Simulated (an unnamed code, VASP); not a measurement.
# Au (Gold): VASP beside the unnamed code

One calculation is typed for both programs; each brings its own data sets. How far apart do they land? The cell is taken from a series of runs on this material, whose earlier steps may have relaxed, scaled, displaced or heated it; both programs get it as it stands.

Main program and level: unnamed code; plane waves, with VASP 6.6.1 beside it; LDA.

### Step 1. The starting structure

It takes space group Fm-3m (No. 225, cubic). The conventional cell has a = 4.063 Å, b = 4.063 Å, c = 4.063 Å, α = 90.00°, β = 90.00°, γ = 90.00°. Au has 12 Au at 2.87 Å nearest.

### Step 2. The unnamed code: elastic constants, LDA

The unnamed code runs on its default PAW (the set named soft_2) files.

Elastic constants are differences of stresses under small strains, so they test the stress and the mesh.

Contents of input.yaml:

```yaml
crystal:
  lattice:
    - [0.0, 2.031538036, 2.031538036]
    - [2.031538036, 0.0, 2.031538036]
    - [2.031538036, 2.031538036, 0.0]
  atoms:
    - { symbol: Au, position: [0.0, 0.0, 0.0] }
kpoints:
  mp_grid: { grid: [4, 4, 4] }
hamiltonian:
  xc: lda
scf:
  occupations: { method: methfessel_paxton, width: 0.25 }
output:
  forces: true
  stress: true
  eigenvalues: true
elastic:
  mode: relaxed_ion
  stencil: two_point
  amplitude: 0.01
```

Launch:

```bash
$ dft run input.yaml --threads 4 --pin off --max-ram 16384MiB --backend cpu --events-out ev --progress --plain --runs-dir out
```

Numbers of over 12 decimals in the logs are rounded to 6 here.

What it wrote:

```text
Engine: dft, aarch64-unknown-linux-gnu
Pseudopotentials: kind: paw
Pseudopotential: Au, paw, valence charge 19, recommended cutoff 420 eV (normal), Au.paw
Functional definition: SPW92
  exchange = slater_x
  correlation = pw_c
Crystal: 1 atoms, lattice volume = 16.769 Å³
Basis set: ecut = 420 eV, 331 PW (Γ)
Bands: 14, of which v1, the nominal top of the filled ones, is band 10 counted from 1 (9 counted from 0)
Symmetry: 48 space group operations
Space group: Fm-3m (ITA 225), of the structure as read, at distance tolerance 2.6e-5 Å
k-points: 8 of 64
Non-local potential: Au, projectors of the file, l = 0: 3, l = 1: 2, l = 2: 2, l = 3: 1
PAW form: soft (Blöchl's): semilocal exchange-correlation on the pseudo side does not see the compensation charge
PAW frozen core: Au, regenerated for the run's functional, and the local potential with it (the file was generated under x = pbe(κ = 0.804, μ = 0.219515), c = pbe(β = 0.066725))
PAW one-centre angular grid: Au, 590 points (default); XC on 64 Gauss nodes
Initial density: superposition of atomic densities (neutral atoms: chi_scale 0, normalization atom), corrected by the library's trained network
Initial wavefunctions: pseudopotential atomic-orbital guess
Functional: x = slater, c = lda
SCF iter   1: F=—  HF=-12864.736810 eV  |F-HF|=—  |Δ(HF+E_count)|=         —  Δρ=8.78e-3  dr2=8.92e-3  ethr=1.77e-3  ⟨swp⟩=4.2  Hψ=528  notcnv=0
preconditioner: auto → none  [insulator: Δε(μ)=1.106 eV  Ē_g=16.127 eV  σ=0.250 eV  W_gap=0.64  n_scr=8 (ndim 8)  ℏωp=30.1 eV  f_vac=0.000  D(μ)=0.92/eV (n_scr^D=14)  ε∞_Penn≈4.5]
SCF iter   2: F=—  HF=-12864.734483 eV  |F-HF|=—  |Δ(HF+E_count)|=   2.33e-3  S|Δr|=    0.00e0  Δρ=3.59e-3  dr2=9.40e-4  ethr=4.69e-5  ⟨swp⟩=2.1  Hψ=199  notcnv=0
SCF iter   3: F=—  HF=-12864.734187 eV  |F-HF|=—  |Δ(HF+E_count)|=   2.96e-4  S|Δr|=    0.00e0  Δρ=1.71e-3  dr2=1.02e-4  ethr=4.95e-6  ⟨swp⟩=2.4  Hψ=167  notcnv=0
SCF iter   4: F=—  HF=-12864.734143 eV  |F-HF|=—  |Δ(HF+E_count)|=   4.39e-5  S|Δr|=    0.00e0  Δρ=2.09e-4  dr2=1.41e-6  ethr=5.36e-7  ⟨swp⟩=2.0  Hψ=119  notcnv=0
SCF iter   5: F=—  HF=-12864.734152 eV  |F-HF|=—  |Δ(HF+E_count)|=   9.49e-6  S|Δr|=    0.00e0  Δρ=1.43e-5  dr2=7.56e-9  ethr=7.44e-9  ⟨swp⟩=1.0  Hψ=111  notcnv=0
SCF iter   6: F=—  HF=-12864.734152 eV  |F-HF|=—  |Δ(HF+E_count)|=  1.78e-10  S|Δr|=    0.00e0  Δρ=8.97e-7  dr2=3.69e-11  ethr=3.98e-11  ⟨swp⟩=2.0  Hψ=183  notcnv=0
SCF iter   7: F=—  HF=-12864.734152 eV  |F-HF|=—  |Δ(HF+E_count)|=  7.28e-12  S|Δr|=    0.00e0  Δρ=1.87e-7  dr2=1.40e-12  ethr=1.94e-13 (applied; sched 1.00e-12)  ⟨swp⟩=2.2  Hψ=186  notcnv=0
SCF iter   8: F=-12864.734152 eV  HF=-12864.734152 eV  |F-HF|=5.46e-12  |Δ(HF+E_count)|=  5.46e-12  S|Δr|=    0.00e0  Δρ=3.99e-8  dr2=6.07e-14  ethr=1.00e-12  ⟨swp⟩=4.4  Hψ=348  notcnv=0
SCF 1 converged in 8 iterations: F = -12864.734152 eV  dr2 = 6.07e-14
  greatest PAW one-centre occupation: 1.003 electrons in one spin orbital (limit 2), on the Au atom at site 0 (counted from 0), in its partial waves of l = 0
Crystal: 1 atoms, lattice volume = 16.601 Å³
Symmetry: 16 space group operations
k-points: 13 of 64
Initial density: handed on by an earlier stage of this run
Initial wavefunctions: those handed on with the density
iter 1 solved again at ethr=2.18e-6 eV; its pass at ethr=3.10e-3 eV (dr2=4.15e-4 eV) is discarded
SCF iter   1: F=—  HF=-12864.734527 eV  |F-HF|=—  |Δ(HF+E_count)|=         —  Δρ=1.67e-3  dr2=3.66e-4  ethr=2.18e-6  ⟨swp⟩=1.9  Hψ=1234  notcnv=0
preconditioner: auto → none  [metal: Δε(μ)=0.178 eV  Ē_g=16.325 eV  σ=0.250 eV  W_gap=0.48  n_scr=8 (ndim 8)  ℏωp=30.2 eV  f_vac=0.000  D(μ)=0.81/eV (n_scr^D=8)]
[...]
SCF 2 converged in 7 iterations: F = -12864.734415 eV  dr2 = 6.95e-14
Crystal: 1 atoms, lattice volume = 16.937 Å³
[...]
preconditioner: auto → none  [insulator: Δε(μ)=1.046 eV  Ē_g=16.060 eV  σ=0.250 eV  W_gap=0.51  n_scr=8 (ndim 8)  ℏωp=29.9 eV  f_vac=0.000  D(μ)=0.98/eV (n_scr^D=14)  ε∞_Penn≈4.5]
[...]
SCF 3 converged in 7 iterations: F = -12864.734496 eV  dr2 = 3.26e-15
Crystal: 1 atoms, lattice volume = 16.768 Å³
Symmetry: 8 space group operations
k-points: 18 of 64
[...]
preconditioner: auto → none  [insulator: Δε(μ)=1.087 eV  Ē_g=16.172 eV  σ=0.250 eV  W_gap=0.75  n_scr=8 (ndim 8)  ℏωp=30.1 eV  f_vac=0.000  D(μ)=1.00/eV (n_scr^D=14)  ε∞_Penn≈4.5]
[...]
SCF iter   7: F=—  HF=-12864.734217 eV  |F-HF|=—  |Δ(HF+E_count)|=    0.00e0  S|Δr|=    0.00e0  Δρ=4.84e-8  dr2=1.08e-13  ethr=2.38e-13 (applied; sched 1.00e-12)  ⟨swp⟩=2.6  Hψ=429  notcnv=0
SCF iter   8: F=-12864.734217 eV  HF=-12864.734217 eV  |F-HF|=1.82e-12  |Δ(HF+E_count)|=  3.64e-12  S|Δr|=    0.00e0  Δρ=2.57e-9  dr2=4.45e-16  ethr=1.00e-12  ⟨swp⟩=3.9  Hψ=716  notcnv=0
SCF 4 converged in 8 iterations: F = -12864.734217 eV  dr2 = 4.45e-16
iter 1 solved again at ethr=4.19e-8 eV; its pass at ethr=3.10e-3 eV (dr2=7.96e-6 eV) is discarded
SCF iter   1: F=—  HF=-12864.734203 eV  |F-HF|=—  |Δ(HF+E_count)|=         —  Δρ=3.43e-4  dr2=7.95e-6  ethr=4.19e-8  ⟨swp⟩=1.2  Hψ=1444  notcnv=0
preconditioner: auto → none  [insulator: Δε(μ)=1.094 eV  Ē_g=16.172 eV  σ=0.250 eV  W_gap=0.75  n_scr=8 (ndim 8)  ℏωp=30.1 eV  f_vac=0.000  D(μ)=1.00/eV (n_scr^D=14)  ε∞_Penn≈4.5]
SCF iter   2: F=—  HF=-12864.734214 eV  |F-HF|=—  |Δ(HF+E_count)|=   1.16e-5  S|Δr|=    0.00e0  Δρ=1.51e-4  dr2=7.41e-7  ethr=4.19e-8  ⟨swp⟩=2.0  Hψ=339  notcnv=0
SCF iter   3: F=—  HF=-12864.734216 eV  |F-HF|=—  |Δ(HF+E_count)|=   1.78e-6  S|Δr|=    0.00e0  Δρ=7.92e-5  dr2=1.05e-7  ethr=3.90e-9  ⟨swp⟩=2.2  Hψ=352  notcnv=0
SCF iter   4: F=—  HF=-12864.734217 eV  |F-HF|=—  |Δ(HF+E_count)|=   3.47e-7  S|Δr|=    0.00e0  Δρ=2.89e-5  dr2=1.28e-8  ethr=5.51e-10  ⟨swp⟩=1.0  Hψ=250  notcnv=0
SCF iter   5: F=—  HF=-12864.734217 eV  |F-HF|=—  |Δ(HF+E_count)|=   5.30e-8  S|Δr|=    0.00e0  Δρ=4.75e-6  dr2=3.00e-10  ethr=6.76e-11  ⟨swp⟩=1.1  Hψ=260  notcnv=0
SCF iter   6: F=—  HF=-12864.734217 eV  |F-HF|=—  |Δ(HF+E_count)|=   1.61e-9  S|Δr|=    0.00e0  Δρ=3.84e-7  dr2=1.29e-12  ethr=1.58e-12  ⟨swp⟩=2.1  Hψ=330  notcnv=0
SCF iter   7: F=-12864.734217 eV  HF=-12864.734217 eV  |F-HF|=0.00e0  |Δ(HF+E_count)|=  1.09e-11  S|Δr|=    0.00e0  Δρ=2.48e-8  dr2=1.85e-14  ethr=1.00e-12  ⟨swp⟩=4.0  Hψ=787  notcnv=0
SCF 5 converged in 7 iterations: F = -12864.734217 eV  dr2 = 1.85e-14
SCF converged after 8 iterations
Stability not checked: this state was not tested for a lower state beside it, because cold or Methfessel-Paxton smearing, or corrected tetrahedra, fill the levels in a way that the test cannot read (fill_not_monotonic; see scf.lower_state_search)
Free energy (F): -12864.734152 eV
Harris-Foulkes:  -12864.734152 eV  (|F-HF|=5.46e-12)
Internal energy: -12864.735725 eV  (E = F + TS)
E sigma→0 (E₀):  -12864.734546 eV
Entropy (-TS):   0.001573 eV (1.573 meV/atom)
Fermi energy:    21.528585 eV
--- Per-component energies (eV) ---
  E_band       = -207.092823
  E_kinetic    = 605.398575
  E_local      = -1686.027579  (includes V_loc(G=0)·N_el)
  E_nonlocal   = 81.395624
  E_hartree    = 717.197376
  E_xc         = -226.881959
  E_vxc        = -275.236501  (∫ρ·V_xc dr)
  E_paw        = -9423.421101  (= ΣΔE_a)
  E_vpaw       = -367.019067  (= ΣTr[D̂ρ^β])
  E_aug_tail   = 0.001369  (compensation charges beyond the density's cutoff)
  E_ewald      = -2932.920748
  E_core_change = 0.522718  (= ΣΔE_core)
  E_smearing   = 0.001573  (= −TS)
  E_closure    = 0.000000  (closes the sum)
  Σ components = -12864.734152   (vs F -12864.734152, Δ=0.00e0)
--- Forces (eV/Å), atoms counted from 1 ---
  atom   1  Au     0.00000000     0.00000000    -0.00000000
  max |Σ_I F_I| component: 5.75e-32 eV/Å
--- Stress (GPa, compression-positive) ---
       -0.017325      -0.000000       0.000000
       -0.000000      -0.017325      -0.000000
       -0.000000       0.000000      -0.017325
  P = ⅓ Tr σ = -0.0173 GPa (-0.173 kbar)
--- Band table (eV; the first three rows and the last of 8) ---
  k-point 0: bands = [... 6 lower, 15.9209, 15.9209, 17.5086, 17.5086, 35.1527, 39.1897, 39.1897, 39.1897]
  k-point 1: bands = [... 6 lower, 16.2132, 16.2132, 17.6743, 17.6743, 31.9391, 36.2674, 40.7338, 40.7338]
  k-point 2: bands = [... 6 lower, 15.8883, 18.7520, 18.7520, 19.6099, 23.8075, 34.6242, 37.8281, 37.8281]
  k-point 7: bands = [... 6 lower, 15.4308, 17.3370, 19.0851, 25.3971, 27.0133, 27.0133, 30.2446, 43.3313]
--- Elastic constants: 2 strain directions × 2 members + reference (group order 48) ---
  dense FFT box of the reference and of every strained cell: 20×20×20
  strains applied: 11, 23; error gains: componentwise 1.00 (the most a stress slope's error grows in a printed constant), spectral 1.73 (1 for all six strains in a standard setting)
  C = ∂σ_k/∂η_j (tension-positive GPa; Voigt order 11 22 33 23 13 12):
       -42.234    270.242    270.242      0.000      0.000      0.000
       270.242    -42.234    270.242      0.000      0.000     -0.000
       270.242    270.242    -42.234     -0.000     -0.000      0.000
        -0.000      0.000      0.000     -8.894      0.000     -0.000
        -0.000      0.000     -0.000     -0.000     -8.894      0.000
         0.000     -0.000      0.000      0.000      0.000     -8.894
  reference stress σ⁰ (GPa):      0.017      0.017      0.017      0.000      0.000      0.000
  C* (energy form; C + prestress term) asymmetry max|C*_kj − C*_jk| = 1.705e-13 GPa — a small one proves nothing (zero by symmetry where the batch's group is 432, −43m or m−3m); a large one is finite-difference/SCF noise where every solve meets its electron count
  moduli (Voigt/Reuss/Hill, GPa): K = 166.08/166.08/166.08   G = -67.83/-14.28/-41.06   E = -134.23   ν = 0.635
  mechanically stable: NO (min eigenvalue of sym C = -312.48 GPa)
  strain η (Voigt 11):  stress-route row diagonal C_11 = -42.23 GPa, energy-path curvature d²(F+E_count+ΔE)/dδ²/Ω₀ = -56.17 GPa
         δ    σ_11 (GPa)             F (eV)   n_scf  n_hpsi   n_pw
    -1.000e-2       0.2729      -12864.7344149       7    3518    334   relax 0 steps, max|allowed force component| 0.00e0 eV/Å
     1.000e-2      -0.5717      -12864.7344960       7    3104    342   relax 0 steps, max|allowed force component| 0.00e0 eV/Å
  strain η (Voigt 23):  stress-route row diagonal C_44 = -8.89 GPa, energy-path curvature d²(F+E_count+ΔE)/dδ²/Ω₀ = -10.68 GPa
         δ    σ_23 (GPa)             F (eV)   n_scf  n_hpsi   n_pw
    -1.000e-2       0.0889      -12864.7342166       8    4924    342   relax 0 steps, max|allowed force component| 0.00e0 eV/Å
     1.000e-2      -0.0889      -12864.7342166       7    3978    342   relax 0 steps, max|allowed force component| 0.00e0 eV/Å
```

Wall time 0.78 s (4 threads of Arm Neoverse V2, shared host); peak memory 0.25 GiB.

Reading the cycles: dr2 is the Hartree energy of the density residual (eV), the measure of convergence; HF is the Harris–Foulkes estimate of the energy, which meets the free energy F at convergence.

[end of part 1 of 2]

[Lines on the potential files, build, host, timing and source positions are cut from VASP's logs without a mark.]

[Logs are printed without paths, hosts, clocks, repeated set-up lines and the standing remarks that a program may print on its own settings, such as how far it seeks lower states.]

[Hosts, paths, dates, database ids (printed as entryN), source tags and the programs' standing remarks are cut or masked in the printed files.]

[VASP runs that did not converge can be left out without a line of their own.]
